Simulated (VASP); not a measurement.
Write the native input for VASP 6.6.1 that does the following.

```yaml
Task: relaxation of cell and atoms
Functional: PBEsol
Potentials_or_basis: VASP PAW PBE potentials, release 64 (Y_sv, Zn)
Cutoff: 600 eV
k_mesh: 5 × 5 × 5
Occupations: fermi-dirac, width 0.1 eV
Spin: no spin polarisation
Dipole_correction: no
Further_INCAR_settings: ALGO = Normal; EDIFF = 1e-06; IBRION = 2; EDIFFG = -0.02; NSW = 60; ISIF = 3
```

The structure of YZn lies in POSCAR:

```
YZn
1.0
    0.0000000000      2.9629870000      2.9629870000
    2.9629870000      0.0000000000      2.9629870000
    2.9629870000      2.9629870000      0.0000000000
Y Zn
1 1
Direct
    0.0000000000      0.0000000000      0.0000000000
    0.5000000000      0.5000000000      0.5000000000
```

The cell comes from a database or a generator and needn't be the stable form of this composition.

These files were run (other wordings do the same):

INCAR

```
SYSTEM = YZn
PREC     = Accurate       ! precision mode
ENCUT    = 600            ! plane-wave cutoff, eV
EDIFF    = 1E-6           ! SCF threshold, eV
ISMEAR   = -1             ! smearing method
SIGMA    = 0.1            ! smearing width, eV
LREAL    = .False.        ! projectors in reciprocal space
LASPH    = .True.         ! aspherical terms in the spheres
NELM     = 60             ! most SCF steps
ALGO     = Normal         ! electronic algorithm
ISIF     = 3              ! what is computed and relaxed
LWAVE    = .False.        ! write WAVECAR
LCHARG   = .False.        ! write CHGCAR
GGA      = PS             ! functional
IBRION   = 2              ! ionic algorithm
NSW      = 60             ! ionic steps
EDIFFG   = -0.02          ! ionic threshold
```

KPOINTS

```
Automatic mesh
0
Gamma
  5 5 5
  0 0 0
```

Potentials or basis: VASP PAW PBE potentials, release 64 (Y_sv, Zn).

The run is started by

```bash
$ cat potpaw_PBE.64/Y_sv/POTCAR potpaw_PBE.64/Zn/POTCAR > POTCAR
$ mpirun -np 1 vasp_std > vasp.out
```

It gave:

| Property | Result |
| --- | --- |
| Relaxed volume | 24.78 Å³/atom |
| Relaxed cell | a = 4.123 Å, b = 4.123 Å, c = 4.123 Å, α = 60.00°, β = 60.00°, γ = 60.00° |
| Space group after relaxing (to 0.05 Å) | Fm-3m (No. 225) |
| Energy gained by relaxing | 10.1 meV/atom |
| Ionic steps | 3 |
| Pressure after relaxing | 0.0 GPa |
| Band gap on the k mesh | none (metal or under the smearing width) |

Caveat: the k mesh is coarse (spacing up to 0.37 Å⁻¹), so the values aren't converged; the PAW data sets were made with another functional, which shifts forces and pressure a little.

It took 46 s on 1 thread of AMD EPYC 7R13 Processor (Zen 3), on a shared host, peak memory 0.2 GiB.
